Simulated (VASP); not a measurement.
# Be2Ag (Fd-3m) in VASP: notebook, part 2 of 2

VASP 6.6.1. The steps go on from the part before.

## Step 3: Relaxation of cell and atoms, r2SCAN

This run uses another cell than the first one, of 10.62 Å³/atom, 0.979 times its volume.

POSCAR reads:

```
Be2Ag
1.0
    0.0000000000      3.1701660000      3.1701660000
    3.1701660000      0.0000000000      3.1701660000
    3.1701660000      3.1701660000      0.0000000000
Ag Be
2 4
Direct
    0.0000000000      0.0000000000      0.0000000000
    0.2500000000      0.2500000000      0.2500000000
    0.6250000000      0.6250000000      0.6250000000
    0.1250000000      0.6250000000      0.6250000000
    0.6250000000      0.6250000000      0.1250000000
    0.6250000000      0.1250000000      0.6250000000
```

INCAR.step1 reads:

```
SYSTEM = Be2Ag
PREC     = Accurate       ! precision mode
ENCUT    = 600            ! plane-wave cutoff, eV
ISMEAR   = -1             ! smearing method
SIGMA    = 0.1            ! smearing width, eV
LREAL    = .False.        ! projectors in reciprocal space
LASPH    = .True.         ! aspherical terms in the spheres
NELM     = 60             ! most SCF steps
GGA      = PE             ! functional
ALGO     = Normal         ! electronic algorithm
EDIFF    = 1E-4           ! SCF threshold, eV
LWAVE    = .True.         ! write WAVECAR
LCHARG   = .False.        ! write CHGCAR
```

INCAR.step2 reads:

```
SYSTEM = Be2Ag
PREC     = Accurate       ! precision mode
ENCUT    = 600            ! plane-wave cutoff, eV
EDIFF    = 1E-6           ! SCF threshold, eV
ISMEAR   = -1             ! smearing method
SIGMA    = 0.1            ! smearing width, eV
LREAL    = .False.        ! projectors in reciprocal space
LASPH    = .True.         ! aspherical terms in the spheres
NELM     = 60             ! most SCF steps
ALGO     = Normal         ! electronic algorithm
ISIF     = 3              ! what is computed and relaxed
LWAVE    = .False.        ! write WAVECAR
LCHARG   = .False.        ! write CHGCAR
METAGGA  = R2SCAN         ! meta-GGA
LMIXTAU  = .True.       
IBRION   = 2              ! ionic algorithm
NSW      = 60             ! ionic steps
EDIFFG   = -0.01          ! ionic threshold
ISTART   = 1
```

KPOINTS reads:

```
regular mesh
0
Gamma
  5 5 5
  0 0 0
```

Potentials or basis: VASP PAW PBE potentials, release 64 (Ag, Be).

Run with:

```bash
$ cat potpaw_PBE.64/Ag/POTCAR potpaw_PBE.64/Be/POTCAR > POTCAR
$ cp INCAR.step1 INCAR
$ mpirun -np 1 vasp_std > vasp.out
$ cp INCAR.step2 INCAR
$ mpirun -np 1 vasp_std > vasp.out
```

OUTCAR:

```text
SYSTEM = Be2Ag
   PREC = Accurate
   ENCUT = 600
   EDIFF = 1E-6
   ISMEAR = -1
   LREAL = .False.
   LASPH = .True.
   NELM = 60
   ISIF = 3
   METAGGA = R2SCAN
   IBRION = 2
   NSW = 60
   EDIFFG = -0.01
   ISTART = 1

 ion  position               nearest neighbor table
   1  0.000  0.000  0.000-   3 2.63   5 2.63   6 2.63   3 2.63   4 2.63   5 2.63   3 2.63   4 2.63
                             6 2.63   4 2.63   5 2.63   6 2.63   2 2.75   2 2.75   2 2.75   2 2.75
   2  0.250  0.250  0.250-   4 2.63   5 2.63   6 2.63   3 2.63   4 2.63   6 2.63   3 2.63   4 2.63
                             5 2.63   3 2.63   5 2.63   6 2.63   1 2.75   1 2.75   1 2.75   1 2.75
   3  0.625  0.625  0.625-   4 2.24   5 2.24   6 2.24   5 2.24   6 2.24   4 2.24   1 2.63   2 2.63
                             1 2.63   2 2.63   1 2.63   2 2.63
   4  0.125  0.625  0.625-   3 2.24   5 2.24   6 2.24   3 2.24   5 2.24   6 2.24   2 2.63   1 2.63
                             1 2.63   2 2.63   2 2.63   1 2.63
   5  0.625  0.625  0.125-   3 2.24   3 2.24   4 2.24   6 2.24   6 2.24   4 2.24   1 2.63   2 2.63
                             1 2.63   2 2.63   1 2.63   2 2.63
[... 191 lines left out ...]
  in kB       30.4755563     30.4755563     30.4755563      0.0000000      0.0000000      0.0000000
  external PRESSURE =      30.4755563 kB  Pullay stress =       0.0000000 kB
[... 67 lines left out ...]
--------------------------------------- Ionic step        3  -------------------------------------------

 number of electron      30.0000001 magnetization

 Free energy of the ion-electron system (eV)
  ---------------------------------------------------
  ext. energy  EPLUGINS =         0.00000000
  ---------------------------------------------------
  free energy    TOTEN  =       -59.88413413 eV

  energy without entropy =      -59.83520265  energy(sigma->0) =      -59.85966839

 E-fermi :   8.2467     XC(G=0): -12.4449

 val. band max:        8.2440977128   @ k =  -0.4000   0.4000   0.0000
 cond. band min:       8.2643938742   @ k =  -0.2000   0.2000   0.0000
 fundamental gap:      0.0202961614
 Fermi energy:         8.2466804970

 k-point     1 :       0.0000    0.0000    0.0000
  band No.  band energies     occupation
      1      -2.5031      2.00000
      2       1.0909      2.00000
      3       1.0909      2.00000
      4       1.6282      2.00000
      5       1.6282      2.00000
      6       1.6282      2.00000
[... 242 lines left out ...]
  FREE ENERGIE OF THE ION-ELECTRON SYSTEM (eV)
  ---------------------------------------------------
  free  energy   TOTEN  =       -59.8841341269 eV

  energy  without entropy=      -59.8352026541  energy(sigma->0) =      -59.85966839

 reached required accuracy - stopping structural energy minimisation
```

OUTCAR.step1:

```text
SYSTEM = Be2Ag
   PREC = Accurate
   ENCUT = 600
   ISMEAR = -1
   LREAL = .False.
   LASPH = .True.
[... 447 lines left out ...]
      3.96271      2.37762      2.37762        -0.000000     -0.000000     -0.000000
      2.37762      2.37762      3.96271        -0.000000     -0.000000     -0.000000
      2.37762      3.96271      2.37762        -0.000000     -0.000000     -0.000000
 -----------------------------------------------------------------------------------
    total drift:                                0.000000     -0.000000      0.000000

  FREE ENERGIE OF THE ION-ELECTRON SYSTEM (eV)
  ---------------------------------------------------
  free  energy   TOTEN  =       -20.3186072689 eV

  energy  without entropy=      -20.2679840207  energy(sigma->0) =      -20.29329564
```

Wall time 2.8 min (1 thread of Intel Xeon Platinum 8488C (Sapphire Rapids), shared host); peak memory 0.22 GiB.

What came out:

| Quantity | Value |
| --- | --- |
| Free energy | -59.8841 eV |
| Relaxed volume | 10.85 Å³/atom |
| Relaxed cell | a = 4.516 Å, b = 4.516 Å, c = 4.516 Å, α = 60.00°, β = 60.00°, γ = 60.00° |
| Space group after relaxing (to 0.05 Å) | Fd-3m (No. 227) |
| Energy gained by relaxing | 2.1 meV/atom |
| Ionic steps | 3 |
| Pressure after relaxing | 0.0 GPa |
| Band gap on the k mesh | none (metal or under the smearing width) |

Step by step:
```tsv
step	energy change (eV)	largest force (eV/Å)	pressure (GPa)	volume (Å³)
1	0.0000	0.0000	3.05	63.72
2	-0.0114	0.0000	-0.97	65.60
3	-0.0129	0.0000	0.03	65.11
```

Final structure:
```
Ag Be
1.0
     0.00000    3.19301    3.19301
     3.19301    0.00000    3.19301
     3.19301    3.19301    0.00000
Ag Be
2 4
Direct
  0.00000 0.00000 0.00000
  0.25000 0.25000 0.25000
  0.62500 0.62500 0.62500
  0.12500 0.62500 0.62500
  0.62500 0.62500 0.12500
  0.62500 0.12500 0.62500
```

Levels at points of the mesh, in eV from the Fermi level:
| k point | band 11 | band 12 | band 13 | band 14 | band 15 | band 16 | band 17 | band 18 | band 19 |
| --- | --- | --- | --- | --- | --- | --- | --- | --- | --- |
| (0.00, 0.00, 0.00) | -4.85 | -3.65 | 0.28 | 0.28 | 0.28 | 2.79 | 3.24 | 3.24 | 3.24 |

Caveat: the PAW data sets were made with another functional, which shifts forces and pressure a little. Zero-point motion and thermal expansion aren't in these numbers.
